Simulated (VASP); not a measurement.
# MnRu (P-6m2) in VASP: further runs

Runs on MnRu. Level: PBEsol. Tasks: single point.

Program: VASP 6.6.1. These are calculated values, not measurements. Logs are shortened: lines on timing, memory, paths and dates and some standing lists are left out, and cuts for length are marked.

### 1 The cell of the first run

It takes space group P-6m2 (No. 187, hexagonal). Conventional cell: a = 2.516 Å, b = 2.516 Å, c = 3.896 Å, α = 90.00°, β = 90.00°, γ = 120.00°. Mn (site symmetry -6m2) has 6 Ru at 2.43 Å and 6 Mn at 2.52 Å as nearest neighbours. Around Ru (site symmetry -6m2) lie 6 Mn at 2.43 Å and 6 Ru at 2.52 Å.

The cell comes from a database or a generator and needn't be the stable form of this composition.

### 2 Single point, PBEsol (volume scaled by 0.88, no spin polarisation, PAW files)

File INCAR:

```
SYSTEM = MnRu
PREC     = Accurate       ! precision mode
ENCUT    = 520            ! plane-wave cutoff, eV
EDIFF    = 1E-6           ! SCF threshold, eV
ISMEAR   = -1             ! smearing method
SIGMA    = 0.05           ! smearing width, eV
LREAL    = .FALSE.        ! projectors in reciprocal space
LASPH    = .TRUE.         ! aspherical terms in the spheres
NELM     = 60             ! most SCF steps
ALGO     = Normal         ! electronic algorithm
ISIF     = 2              ! what is computed and relaxed
LWAVE    = .FALSE.        ! write WAVECAR
LCHARG   = .TRUE.         ! write CHGCAR
GGA      = PS             ! functional
LELF     = .TRUE.         ! ELF
LVHAR    = .TRUE.       
NBANDS   = 20             ! bands
```

File KPOINTS:

```
Automatic mesh
0
G
  13 13 7
  0 0 0
```

File POSCAR:

```
MnRu
1.0
    2.5157054258      0.0000000000      0.0000000000
   -1.2578527129      2.1786648072      0.0000000000
    0.0000000000      0.0000000000      3.8959103375
Mn Ru
1 1
Direct
    0.6666666667      0.3333333333      0.5000000000
    0.3333333333      0.6666666667      0.0000000000
```

Potentials or basis: VASP PAW PBE potentials, release 64 (Mn_pv, Ru_pv).

On the command line:

```sh
$ cat potpaw_PBE.64/Mn_pv/POTCAR potpaw_PBE.64/Ru_pv/POTCAR > POTCAR
$ mpirun -np 1 vasp_std > vasp.out
```

OUTCAR:

```text
SYSTEM = MnRu
   PREC = Accurate
   ENCUT = 520
   EDIFF = 1E-6
   ISMEAR = -1
   LREAL = .FALSE.
   LASPH = .TRUE.
   NELM = 60
   ISIF = 2
   GGA = PS

 ion  position               nearest neighbor table
   1  0.667  0.333  0.500-   2 2.43   2 2.43   2 2.43   2 2.43   2 2.43   2 2.43
   2  0.333  0.667  0.000-   1 2.43   1 2.43   1 2.43   1 2.43   1 2.43   1 2.43

  LATTYP: Found a hexagonal cell.
 ALAT       =     2.5157054258
 C/A-ratio  =     1.5486353440

  Lattice vectors:

 A1 = (   2.5157054258,   0.0000000000,   0.0000000000)
 A2 = (  -1.2578527129,   2.1786648072,   0.0000000000)
 A3 = (   0.0000000000,   0.0000000000,   3.8959103375)

Analysis of symmetry for initial positions (statically):
=====================================================================
 Subroutine PRICEL returns:
 Original cell was already a primitive cell.

 Routine SETGRP: Setting up the symmetry group for a
 hexagonal supercell.

 Subroutine GETGRP returns: Found 12 space group operations
 (whereof 12 operations were pure point group operations)
 out of a pool of 24 trial point group operations.

The static configuration has the point symmetry D_3h.

Analysis of symmetry for dynamics (positions and initial velocities):
=====================================================================
 Subroutine PRICEL returns:
 Original cell was already a primitive cell.

 Routine SETGRP: Setting up the symmetry group for a
 hexagonal supercell.

 Subroutine GETGRP returns: Found 12 space group operations
 (whereof 12 operations were pure point group operations)
 out of a pool of 24 trial point group operations.

The dynamic configuration has the point symmetry D_3h.

 Subroutine INISYM returns: Found 12 space group operations
 (whereof 12 operations are pure point group operations),
 and found     1 'primitive' translations

----------------------------------------------------------------------------------------

                                     Primitive cell

  volume of cell :      21.3530

  direct lattice vectors                    reciprocal lattice vectors
     2.515705426  0.000000000  0.000000000     0.397502820  0.229498360  0.000000000
    -1.257852713  2.178664807  0.000000000     0.000000000  0.458996720  0.000000000
     0.000000000  0.000000000  3.895910338     0.000000000  0.000000000  0.256679419

  length of vectors
     2.515705426  2.515705426  3.895910338     0.458996720  0.458996720  0.256679419

  position of ions in fractional coordinates (direct lattice)
     0.666666667  0.333333333  0.500000000
     0.333333333  0.666666667  0.000000000

  ion indices of the primitive-cell ions
   primitive index   ion index
                 1           1
                 2           2

----------------------------------------------------------------------------------------

 KPOINTS: Automatic mesh

Automatic generation of k-mesh.
 Grid dimensions read from file:
 generate k-points for:   13   13    7

 Generating k-lattice:

  Cartesian coordinates                     Fractional coordinates (reciprocal lattice)
     0.030577140  0.017653720  0.000000000     0.076923077  0.000000000  0.000000000
     0.000000000  0.035307440  0.000000000     0.000000000  0.076923077  0.000000000
     0.000000000  0.000000000  0.036668488     0.000000000  0.000000000  0.142857143

  Length of vectors
     0.035307440  0.035307440  0.036668488

  Shift w.r.t. Gamma in fractional coordinates (k-lattice)
     0.000000000  0.000000000  0.000000000

 Subroutine IBZKPT returns following result:
 ===========================================

 Found     84 irreducible k-points:

 Following reciprocal coordinates:
            Coordinates               Weight
  0.000000  0.000000  0.000000      1.000000
  0.076923 -0.000000  0.000000      6.000000
  0.153846 -0.000000  0.000000      6.000000
  0.230769 -0.000000  0.000000      6.000000
  0.307692 -0.000000  0.000000      6.000000
  0.384615 -0.000000  0.000000      6.000000
[... 16 lines left out ...]
  0.076923 -0.000000  0.142857     12.000000
  0.153846 -0.000000  0.142857     12.000000
 [... further k-points ...]
   k-points           NKPTS =     84   k-points in BZ     NKDIM =     84   number of bands    NBANDS=     20
   number of dos      NEDOS =    301   number of ions     NIONS =      2
   total plane-waves  NPLWV =  12000
   dimension x,y,z NGX =    20 NGY =   20 NGZ =   30
   dimension x,y,z NGXF=    40 NGYF=   40 NGZF=   60
   ions per type =               1   1
   NGX,Y,Z   is equivalent  to a cutoff of  13.22, 13.22, 12.80 a.u.
   NGXF,Y,Z  is equivalent  to a cutoff of  26.43, 26.43, 25.60 a.u.
 SYSTEM =  MnRu
   PREC   = accura    normal or accurate (medium, high low for compatibility)
   ISTART =      0    job   : 0-new  1-cont  2-samecut
   ICHARG =      2    charge: 1-file 2-atom 10-const
   ISPIN  =      1    spin polarized calculation?
   LNONCOLLINEAR =      F non collinear calculations
   LSORBIT =      F    spin-orbit coupling
   LASPH  =      T    aspherical Exc in radial PAW
   ENCUT  =  520.0 eV  38.22 Ry    6.18 a.u.   4.68  4.68  7.24*2*pi/ulx,y,z
   NELM   =     60;   NELMIN=  2; NELMDL= -5     # of ELM steps
   EDIFF  = 0.1E-05   stopping-criterion for ELM
   LREAL  =      F    real-space projection
   EDIFFG = 0.1E-04   stopping-criterion for IOM
   NSW    =      0    number of steps for IOM
   IBRION =     -1    ionic relax: 0-MD 1-quasi-New 2-CG
   NFREE  =      0    steps in history (QN), initial steepest desc. (CG)
   ISIF   =      2    stress and relaxation
   ISYM   =      2    0-nonsym 1-usesym 2-fastsym
   POTIM  = 0.5000    time-step for ionic-motion
   TEBEG  =    0.0;   TEEND  =   0.0 temperature during run
   PSTRESS=    0.0 pullay stress
   NELECT =      27.0000    total number of electrons
   NUPDOWN=      -1.0000    fix difference up-down
   EMIN   =  10.00;   EMAX   =-10.00  energy-range for DOS
   EFERMI =   0.00;   METHOD = LEGACY
   ISMEAR =    -1;   SIGMA  =   0.05  broadening in eV -4-tet -1-fermi 0-gaus
   EFERMI_NEDOS =   21; number of points for ismear=-14 and -15
   IALGO  =     38    algorithm
   IMIX   =      4    mixing-type and parameters
     AMIX     =   0.40;   BMIX     =  1.00
     AMIX_MAG =   1.60;   BMIX_MAG =  1.00
  volume/ion in A,a.u.               =      10.68        72.05
  Fermi-wavevector in a.u.,A,eV,Ry     =   1.770284  3.345352 42.639390  3.133907
  Thomas-Fermi vector in A             =   2.837105
   LORBIT       =      0    0 simple, 1 ext, 2 COOP (PROOUT), +10 PAW based schemes
   GGA     = PS    functional components
   LHFCALC =     F    Hartree Fock is set to
   AEXX    =    0.0000 exact exchange contribution
   IVDW    =     0    specifies the selected vdW correction
   LEPSILON=     F    determine dielectric tensor
   LRPA    =     F    only Hartree local field effects (RPA)
 non-spin polarized calculation
  energy-cutoff  :      520.00
  volume of cell :       21.35
 maximum number of plane-waves:       591
 NGX is ok and might be reduce to    20
   NGX =  9   NGY =  9   NGZ = 15

 number of electron      26.9999991 magnetization

 Free energy of the ion-electron system (eV)
  ---------------------------------------------------
  ext. energy  EPLUGINS =         0.00000000
  ---------------------------------------------------
  free energy    TOTEN  =       -19.49261839 eV

  energy without entropy =      -19.47996891  energy(sigma->0) =      -19.48629365

 E-fermi :  13.8720     XC(G=0): -15.0437

 val. band max:       13.7956649666   @ k =   0.3846   0.2308   0.4286
 cond. band min:      13.8825741975   @ k =   0.4615   0.0000   0.4286
 fundamental gap:      0.0869092309
 Fermi energy:        13.8719673254

 k-point     1 :       0.0000    0.0000    0.0000
  band No.  band energies     occupation
      1     -34.1678      2.00000
      2     -33.6827      2.00000
      3     -33.6827      2.00000
      4     -29.1838      2.00000
      5     -28.5120      2.00000
      6     -28.5120      2.00000
[... 12 lines left out ...]
     19      24.1486      0.00000
     20      25.9528      0.00000

 k-point     2 :       0.0769   -0.0000    0.0000
  band No.  band energies     occupation
      1     -34.1584      2.00000
      2     -33.7131      2.00000
      3     -33.6900      2.00000
      4     -29.1775      2.00000
      5     -28.6035      2.00000
      6     -28.5323      2.00000
[... 12 lines left out ...]
     19      24.1486      0.00000
     20      25.9177      0.00000

 k-point     3 :       0.1538   -0.0000    0.0000
  band No.  band energies     occupation
      1     -34.1324      2.00000
      2     -33.7968      2.00000
      3     -33.7101      2.00000
      4     -29.1599      2.00000
      5     -28.8525      2.00000
      6     -28.5880      2.00000
[... 12 lines left out ...]
     19      24.1484      0.00000
     20      25.8067      0.00000

 k-point     4 :       0.2308   -0.0000    0.0000
  band No.  band energies     occupation
      1     -34.0958      2.00000
      2     -33.9138      2.00000
      3     -33.7383      2.00000
      4     -29.1943      2.00000
      5     -29.1346      2.00000
      6     -28.6656      2.00000
[... 12 lines left out ...]
     19      24.1479      0.00000
     20      25.6129      0.00000

 k-point     5 :       0.3077   -0.0000    0.0000
  band No.  band energies     occupation
      1     -34.0569      2.00000
      2     -34.0369      2.00000
      3     -33.7682      2.00000
      4     -29.5459      2.00000
      5     -29.1074      2.00000
      6     -28.7471      2.00000
[... 12 lines left out ...]
     19      24.1471      0.00000
     20      25.1770      0.00000
[... 353 lines left out ...]
      6     -29.0551      2.00000
[... 12 lines left out ...]
     19      22.8630      0.00000
     20      24.1549      0.00000

 k-point    22 :       0.0000    0.0000    0.1429
  band No.  band energies     occupation
      1     -34.1497      2.00000
      2     -33.6824      2.00000
      3     -33.6824      2.00000
      4     -29.2113      2.00000
      5     -28.5127      2.00000
      6     -28.5127      2.00000
[... 12 lines left out ...]
     19      24.1501      0.00000
     20      26.8680      0.00000

 k-point    23 :       0.0769   -0.0000    0.1429
  band No.  band energies     occupation
      1     -34.1416      2.00000
      2     -33.7130      2.00000
      3     -33.6896      2.00000
      4     -29.2031      2.00000
      5     -28.6033      2.00000
      6     -28.5329      2.00000
[... 12 lines left out ...]
     19      24.1501      0.00000
     20      26.8864      0.00000

 k-point    24 :       0.1538   -0.0000    0.1429
  band No.  band energies     occupation
      1     -34.1194      2.00000
      2     -33.7975      2.00000
      3     -33.7095      2.00000
      4     -29.1808      2.00000
      5     -28.8502      2.00000
      6     -28.5888      2.00000
[... 12 lines left out ...]
     19      24.1501      0.00000
     20      26.9287      0.00000

 [... further k-points ...]
[... 5 lines left out ...]
  --------------------------------------------------------------------------------------
  -------------------------------------------------------------------------------------
  Total        6.2896207      6.2896207      6.6536640      0.0000000     -0.0000000      0.0000000
  in kB      471.9281482    471.9281482    499.2433546      0.0000000     -0.0000000      0.0000000
  external PRESSURE =     481.0332170 kB  Pullay stress =       0.0000000 kB

 VOLUME and BASIS-vectors are now :
 -----------------------------------------------------------------------------
  energy-cutoff  :      520.00
  volume of cell :       21.35
      direct lattice vectors                 reciprocal lattice vectors
     2.515705426  0.000000000  0.000000000     0.397502820  0.229498360  0.000000000
    -1.257852713  2.178664807  0.000000000     0.000000000  0.458996720  0.000000000
     0.000000000  0.000000000  3.895910338     0.000000000  0.000000000  0.256679419

 POSITION                                       TOTAL-FORCE (eV/Angst)
 -----------------------------------------------------------------------------------
      1.25785      0.72622      1.94796        -0.000000      0.000000      0.000000
     -0.00000      1.45244      0.00000         0.000000      0.000000      0.000000
 -----------------------------------------------------------------------------------
    total drift:                                0.000001     -0.000001      0.000000

  FREE ENERGIE OF THE ION-ELECTRON SYSTEM (eV)
  ---------------------------------------------------
  free  energy   TOTEN  =       -19.4926183881 eV

  energy  without entropy=      -19.4799689127  energy(sigma->0) =      -19.48629365
```

Run time: 27 s. Hardware: 1 thread of Intel Xeon Platinum 8488C (Sapphire Rapids), shared host; peak memory 0.16 GiB.

What came out:

```
Free energy            : -19.4926 eV
Pressure               : 48.1 GPa
Band gap on the k mesh : none (metal or under the smearing width)
```

Levels at points of the mesh, in eV from the Fermi level:
```
           k point  band 9  band 10  band 11  band 12  band 13  band 14  band 15  band 16  band 17  band 18
(0.00, 0.00, 0.00)   -2.85    -2.85    -1.47    -0.94    -0.94    -0.89    -0.89     1.70     1.75     1.75
```

Caveat: so large a pressure means that the cell lies far from this level's equilibrium, or that cutoff or potentials fall short; the potentials were made for another functional, which shifts forces and pressure. Spin polarisation is off, so any magnetic state and its effect on volume and gap are missing.

### 3 Single point, PBEsol (volume scaled by 0.94, no spin polarisation, PAW files)

File INCAR:

```
PREC = Accurate ; ENCUT = 520
EDIFF = 1E-6 ; ISMEAR = -1
SIGMA = 0.05 ; LREAL = F
LASPH = T ; NELM = 100
ALGO = Normal ; ISIF = 2
LWAVE = F ; LCHARG = F
GGA = PS ; NBANDS = 20
```

File KPOINTS:

```
regular mesh
0
Gamma
  13 13 7
```

File POSCAR:

```
MnRu
1.0
    2.5716282044      0.0000000000      0.0000000000
   -1.2858141022      2.2270953541      0.0000000000
    0.0000000000      0.0000000000      3.9825143290
Mn Ru
1 1
Direct
    0.6666666667      0.3333333333      0.5000000000
    0.3333333333      0.6666666667      0.0000000000
```

Potentials or basis: VASP PAW PBE potentials, release 64 (Mn_pv, Ru_pv).

On the command line:

```sh
$ cat potpaw_PBE.64/Mn_pv/POTCAR potpaw_PBE.64/Ru_pv/POTCAR > POTCAR
$ mpirun -np 1 vasp_std > vasp.out
```

It took 24 s on 1 thread of Intel Xeon Platinum 8488C (Sapphire Rapids), shared host; peak memory 0.16 GiB.

It converged, with:

- Free energy: -19.7831 eV
- Pressure: 17.3 GPa
- Band gap on the k mesh: none (metal or under the smearing width)

Stress tensor (GPa, compression positive):
```
16.68  0.00  0.00
 0.00 16.68  0.00
 0.00  0.00 18.65
```

Levels at points of the mesh, in eV from the Fermi level:
```csv
k point,band 11,band 12,band 13,band 14,band 15,band 16
"(0.00, 0.00, 0.00)",-1.32,-0.85,-0.85,-0.79,-0.79,1.54
```

Caveat: so large a pressure means that the cell lies far from this level's equilibrium, or that cutoff or potentials fall short; the potentials were made for another functional, which shifts forces and pressure.
